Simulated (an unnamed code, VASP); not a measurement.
# TiAl15O24 (Corundum): VASP beside the unnamed code

Aim: how closely do two programs agree when they are given the same cell, functional and k mesh? The cell is taken from a series of runs on this material, whose earlier steps may have relaxed or scaled it; both programs get it as it stands.

Calculated with the unnamed code; plane waves, with VASP 6.6.1 beside it; single point at PBEsol.

## Step 1: Set-up

The cell holds 40 atoms: 1 Ti, 15 Al and 24 O. Its edges and angles: a = 7.015 Å, b = 7.015 Å, c = 7.015 Å, α = 85.8°, β = 85.8°, γ = 85.8°. It derives from Al2O3 (Corundum). Nearest the centre at fractional (0.852, 0.852, 0.852): Ti1 at 0.05 Å, O36 at 1.98 Å, O31 at 1.98 Å, O38 at 1.98 Å, O22 at 2.03 Å, O27 at 2.04 Å, O20 at 2.04 Å, Al5 at 2.67 Å.

## Step 2: unnamed code: single point, PBEsol

The unnamed code runs on its default PAW (the set named soft_2) files.

With cell and atoms fixed, the geometry can't cause a difference; cores, projectors, grids and the points listed under the comparison can.

The input, input.yaml:

```yaml
crystal:
  lattice:
    - [-4.77401845, -2.75628084, 4.33794233]
    - [4.77401845, -2.75628084, 4.33794233]
    - [0.0, 5.51256168, 4.33794233]
  atoms:
    - { symbol: Ti, position: [0.85578425, 0.85526941, 0.85572721], spin: 0.6 }
    - { symbol: Al, position: [0.35303022, 0.35210256, 0.85291226] }
    - { symbol: Al, position: [0.35227685, 0.8528236, 0.35281647] }
    - { symbol: Al, position: [0.85306703, 0.35274828, 0.35227586] }
    - { symbol: Al, position: [0.64688162, 0.64645624, 0.64701364] }
    - { symbol: Al, position: [0.15071201, 0.15129034, 0.64596687] }
    - { symbol: Al, position: [0.15145138, 0.64609389, 0.15030575] }
    - { symbol: Al, position: [0.64631975, 0.15026925, 0.15148565] }
    - { symbol: Al, position: [0.14830682, 0.14808822, 0.14807352] }
    - { symbol: Al, position: [0.6464451, 0.64684431, 0.15129355] }
    - { symbol: Al, position: [0.64742002, 0.15105098, 0.64647468] }
    - { symbol: Al, position: [0.15135946, 0.64637867, 0.64700446] }
    - { symbol: Al, position: [0.35199168, 0.35176907, 0.35174186] }
    - { symbol: Al, position: [0.85293165, 0.85072453, 0.35328566] }
    - { symbol: Al, position: [0.851275, 0.35293243, 0.85306444] }
    - { symbol: Al, position: [0.35321821, 0.8528509, 0.85083228] }
    - { symbol: O, position: [0.59682419, 0.25078651, 0.40209294] }
    - { symbol: O, position: [0.09873417, 0.75055163, 0.40506756] }
    - { symbol: O, position: [0.0968583, 0.24894963, 0.9028038] }
    - { symbol: O, position: [0.59080739, 0.74284016, 0.9051461] }
    - { symbol: O, position: [0.25115999, 0.40196546, 0.59655405] }
    - { symbol: O, position: [0.74337316, 0.90495809, 0.59098876] }
    - { symbol: O, position: [0.75080723, 0.40501565, 0.09879897] }
    - { symbol: O, position: [0.24901215, 0.90277724, 0.09636251] }
    - { symbol: O, position: [0.40202942, 0.59661915, 0.25092731] }
    - { symbol: O, position: [0.90299238, 0.09629608, 0.24914255] }
    - { symbol: O, position: [0.90533184, 0.59068142, 0.74321144] }
    - { symbol: O, position: [0.40546146, 0.09855905, 0.75054278] }
    - { symbol: O, position: [0.40521965, 0.74780698, 0.59539995] }
    - { symbol: O, position: [0.90320753, 0.24713887, 0.59647864] }
    - { symbol: O, position: [0.90531267, 0.74112278, 0.11215023], spin: 0.6 }
    - { symbol: O, position: [0.40214715, 0.25149619, 0.09772376] }
    - { symbol: O, position: [0.74796347, 0.59529944, 0.40520647] }
    - { symbol: O, position: [0.25184351, 0.09772356, 0.40173478] }
    - { symbol: O, position: [0.24731845, 0.59640425, 0.90282329] }
    - { symbol: O, position: [0.74195904, 0.11184896, 0.90555173], spin: 0.6 }
    - { symbol: O, position: [0.59572938, 0.4047469, 0.74824185] }
    - { symbol: O, position: [0.11221488, 0.90535506, 0.74110498], spin: 0.6 }
    - { symbol: O, position: [0.09787761, 0.40181509, 0.25149456] }
    - { symbol: O, position: [0.59649827, 0.90278316, 0.24724893] }
hamiltonian:
  xc: pbesol
  pseudopotentials: { kind: paw }
magnetization:
  spin_polarized: true
kpoints:
  mp_grid: { grid: [2, 2, 2] }
scf:
  occupations: { method: gaussian, width: 0.05 }
  n_extra_bands: 17
output:
  forces: true
  eigenvalues: true
```

On the command line:

```
$ dft run input.yaml --threads 8 --pin off --max-ram 18432MiB --backend cpu --events-out ev --progress --plain --runs-dir out
```

Numbers of over 12 decimals in the logs are rounded to 6 here.

The log of the run:

```text
Warning: the band count 118 (scf.n_extra_bands) hosts the net moment |M| = 2.4000 μB (N_el = 201) but caps the reachable moment at 2·n_bands − N_el = 35.0000 μB, below the 142 bands that the automatic rule leaves for it — a moment growing past the seed, or the majority channel's smearing tail, pins there with fewer empty majority states than that count leaves; raise or omit scf.n_extra_bands unless the cap is intended
scf.n_extra_bands = 17 over 101 filled bands (N_el = 201.0): the run solves 118 bands
Engine: dft, aarch64-unknown-linux-gnu
Pseudopotentials: kind: paw
Pseudopotential: Ti, paw, valence charge 12, recommended cutoff 420 eV (normal), Ti.paw
Pseudopotential: Al, paw, valence charge 3, recommended cutoff 420 eV (normal), Al.paw
Pseudopotential: O, paw, valence charge 6, recommended cutoff 420 eV (normal), O.paw
Functional definition: PBEsol
  exchange = pbesol_x
  correlation = pbesol_c
Crystal: 40 atoms, lattice volume = 342.486 Å³
Basis set: ecut = 420 eV, 6681 PW (Γ), exchange–correlation on 96×96×96 points (8 copies of the dense FFT grid, shifted against one another)
Bands: 118, of which v1, the nominal top of the filled ones, is band 101 counted from 1 (100 counted from 0)
Symmetry: 1 space group operations
Space group: P1 (ITA 1), of the structure as read, at distance tolerance 7.0e-5 Å
Magnetic group: BNS 1.1 (UNI 1), of the structure as read, at distance tolerance 7.0e-5 Å
k-points: 8
Non-local potential: Ti, projectors of the file, l = 0: 3, l = 1: 2, l = 2: 3, l = 3: 1
Non-local potential: Al, projectors of the file, l = 0: 2, l = 1: 2, l = 2: 1
Non-local potential: O, projectors of the file, l = 0: 2, l = 1: 2, l = 2: 1
PAW form: soft (Blöchl's): semilocal exchange-correlation on the pseudo side does not see the compensation charge
PAW frozen core: Ti, regenerated for the run's functional, and the local potential with it (the file was generated under x = pbe(κ = 0.804, μ = 0.219515), c = pbe(β = 0.066725))
PAW frozen core: Al, regenerated for the run's functional, and the local potential with it (the file was generated under x = pbe(κ = 0.804, μ = 0.219515), c = pbe(β = 0.066725))
PAW frozen core: O, regenerated for the run's functional, and the local potential with it (the file was generated under x = pbe(κ = 0.804, μ = 0.219515), c = pbe(β = 0.066725))
PAW one-centre angular grid: Ti, 590 points (default); XC on 64 Gauss nodes
PAW one-centre angular grid: Al, 110 points (default); XC on 64 Gauss nodes
PAW one-centre angular grid: O, 110 points (default); XC on 64 Gauss nodes
Initial density: superposition of atomic densities (chi_scale 0.1, normalization cell, long waves kept (reshape's long-wave potential 0.27 eV rms))
Starting moments: Σ|m| = 2.4 μB on 4 of 40 sites
Initial wavefunctions: pseudopotential atomic-orbital guess
Functional: x = pbesol(κ = 0.804, μ = 0.123457), c = pbesol(β = 0.046)
SCF iter   1: F=—  HF=-23863.759606 eV  |F-HF|=—  |Δ(HF+E_count)|=         —  Δρ=6.06e-2 (↑6.06e-2 ↓5.79e-2)  dr2=5.25e1  dr2_m=9.91e-1  M=1.000 μB ∫|m|=1.198 μB  β_m=0.30  ethr=3.10e-3  ⟨swp⟩=6.5  Hψ=7981  notcnv=0  defer=58
Mixer restart at iter 1: flushing history
preconditioner: auto → Kerker (q_TF=auto, 2.496 Å⁻¹)  [metal: Δε(μ)=0.005 eV  Ē_g=14.982 eV  σ=0.050 eV  W_gap=0.06  n_scr=86 (ndim 8)  ℏωp=27.9 eV  f_vac=0.000  D(μ)=23.67/eV (n_scr^D=256)]
spin=Collinear: Kerker preconditioning applied to the charge; magnetization (m = ρ↑ − ρ↓) channel mixes plain (no charge-response kernel on spin).
SCF iter   2: F=—  HF=-23861.341926 eV  |F-HF|=—  |Δ(HF+E_count)|=    2.42e0  Δρ=3.64e-2 (↑3.50e-2 ↓3.64e-2)  dr2=2.16e1  dr2_m=4.76e-1  M=1.000 μB ∫|m|=1.167 μB  β_m=0.50  ethr=3.10e-3  ⟨swp⟩=2.8  Hψ=3907  notcnv=0  defer=185
SCF iter   3: F=—  HF=-23863.487349 eV  |F-HF|=—  |Δ(HF+E_count)|=    2.15e0  Δρ=1.38e-2 (↑1.30e-2 ↓1.38e-2)  dr2=3.39e0  dr2_m=4.24e-2  M=1.000 μB ∫|m|=1.125 μB  β_m=0.73  ethr=3.10e-3  ⟨swp⟩=3.0  Hψ=3810  notcnv=0  defer=185
SCF iter   4: F=—  HF=-23863.255886 eV  |F-HF|=—  |Δ(HF+E_count)|=   2.31e-1  Δρ=3.46e-3 (↑3.46e-3 ↓2.95e-3)  dr2=4.74e-1  dr2_m=8.86e-4  M=1.000 μB ∫|m|=1.068 μB  β_m=0.87  ethr=1.69e-3  ⟨swp⟩=3.8  Hψ=3494  notcnv=0  defer=179
SCF iter   5: F=—  HF=-23863.213467 eV  |F-HF|=—  |Δ(HF+E_count)|=   4.24e-2  Δρ=1.88e-3 (↑1.88e-3 ↓1.85e-3)  dr2=1.33e-1  dr2_m=2.31e-4  M=1.000 μB ∫|m|=1.062 μB  β_m=0.90  ethr=2.36e-4  ⟨swp⟩=3.1  Hψ=3775  notcnv=0  defer=180
SCF iter   6: F=—  HF=-23863.195588 eV  |F-HF|=—  |Δ(HF+E_count)|=   1.79e-2  Δρ=8.92e-4 (↑8.89e-4 ↓8.92e-4)  dr2=4.71e-2  dr2_m=3.31e-5  M=1.000 μB ∫|m|=1.060 μB  β_m=0.95  ethr=6.62e-5  ⟨swp⟩=2.4  Hψ=3210  notcnv=0  defer=180
[...]
Free energy (F): -23863.180970 eV
Harris-Foulkes:  -23863.180970 eV  (|F-HF|=1.18e-9)
Internal energy: -23863.154668 eV  (E = F + TS)
E sigma→0 (E₀):  -23863.167819 eV
Entropy (-TS):   -0.026303 eV (-0.658 meV/atom)
Fermi energy:    12.186627 eV
--- Per-component energies (eV) ---
  E_band       = 83.479671
  E_kinetic    = 4967.188285
  E_local      = -9033.771268  (includes V_loc(G=0)·N_el)
  E_nonlocal   = 1308.039012
  E_hartree    = 3403.288394
  E_xc         = -2481.893176
  E_vxc        = -2864.332018  (∫ρ·V_xc dr)
  E_paw        = -11516.337745  (= ΣΔE_a)
  E_vpaw       = -1100.282591  (= ΣTr[D̂ρ^β])
  E_aug_tail   = 0.060667  (compensation charges beyond the density's cutoff)
  E_ewald      = -10511.002216
  E_core_change = 1.273380  (= ΣΔE_core)
  E_smearing   = -0.026303  (= −TS)
  E_closure    = -0.000000  (closes the sum)
  Σ components = -23863.180970   (vs F -23863.180970, Δ=0.00e0)
--- Forces (eV/Å), atoms counted from 1 ---
  atom   1  Ti     0.01437283     0.01971945     0.02942414
  atom   2  Al     0.00019845     0.00232034     0.00908955
  atom   3  Al     0.00255906     0.00020048     0.01165880
  atom   4  Al    -0.00734979    -0.00347368     0.00920415
  atom   5  Al     0.01687318    -0.00537986    -0.05037576
  atom   6  Al    -0.01044921    -0.00900739    -0.01138628
  atom   7  Al    -0.01218175     0.01668984    -0.00617109
  atom   8  Al     0.02239509    -0.00102113    -0.00661075
  atom   9  Al    -0.00231927     0.01050635    -0.00780328
  atom  10  Al    -0.01184966    -0.00004100    -0.02633481
  atom  11  Al     0.02304686     0.01738513    -0.02699402
  atom  12  Al    -0.00782505    -0.02059573    -0.01466229
  atom  13  Al    -0.00288058     0.00274931    -0.00635076
  atom  14  Al    -0.00656635     0.00120281     0.00910732
  atom  15  Al     0.01268196     0.00310187     0.00491525
  atom  16  Al    -0.00587087    -0.01256024     0.00319521
  atom  17  O      0.00099586    -0.00653372     0.00581198
  atom  18  O     -0.01569887    -0.00713753     0.01374721
  atom  19  O      0.00152072    -0.00566095    -0.00644123
  atom  20  O     -0.03668986    -0.07576581     0.09398468
  atom  21  O     -0.00532836     0.00707830     0.00350761
  atom  22  O     -0.06316391     0.06696325     0.08020941
  atom  23  O     -0.00862962     0.01350336     0.00828186
  atom  24  O     -0.00715279     0.00986738     0.00003884
[...]
atom  33  O      0.00426479     0.02259199     0.01540592
  atom  34  O      0.00443961    -0.00220862     0.00211051
  atom  35  O     -0.00632583    -0.00485574    -0.00490100
  atom  36  O     -0.22428711     0.01502049    -0.09016828
  atom  37  O      0.01683130    -0.03053541     0.00760719
  atom  38  O      0.11433148     0.17170685    -0.07990187
  atom  39  O     -0.00745766     0.00207042     0.00505094
  atom  40  O     -0.01438154     0.00246278     0.00088130
  max |Σ_I F_I| component: 1.71e-5 eV/Å
--- Band table (eV; the first three rows and the last of 16) ---
  k-point 0 ↑: bands = [... 97 lower, 7.8350, 7.8370, 7.8965, 12.1565, 12.1663, 12.4307, 14.0501, 14.8886, ... 13 higher]
  k-point 1 ↑: bands = [... 97 lower, 7.6481, 7.7091, 7.7601, 12.1720, 12.1943, 12.4338, 14.8104, 14.9110, ... 13 higher]
  k-point 2 ↑: bands = [... 97 lower, 7.6460, 7.7075, 7.7644, 12.1712, 12.1950, 12.4335, 14.8072, 14.9153, ... 13 higher]
  k-point 7 ↓: bands = [... 97 lower, 7.6656, 7.6688, 7.6759, 12.8158, 13.2572, 13.3616, 15.2841, 15.2993, ... 13 higher]
```

Wall time 29 s (8 threads of Arm Neoverse N1, shared host); peak memory 2 GiB.

[end of part 1 of 2]

[Lines on the potential files, build, host, timing and source positions are cut from VASP's logs without a mark.]

[Logs are printed without paths, hosts, clocks, repeated set-up lines and the standing remarks that a program may print on its own settings, such as how far it seeks lower states.]

[Hosts, paths, dates, database ids (printed as entryN), source tags and the programs' standing remarks are cut or masked in the printed files.]
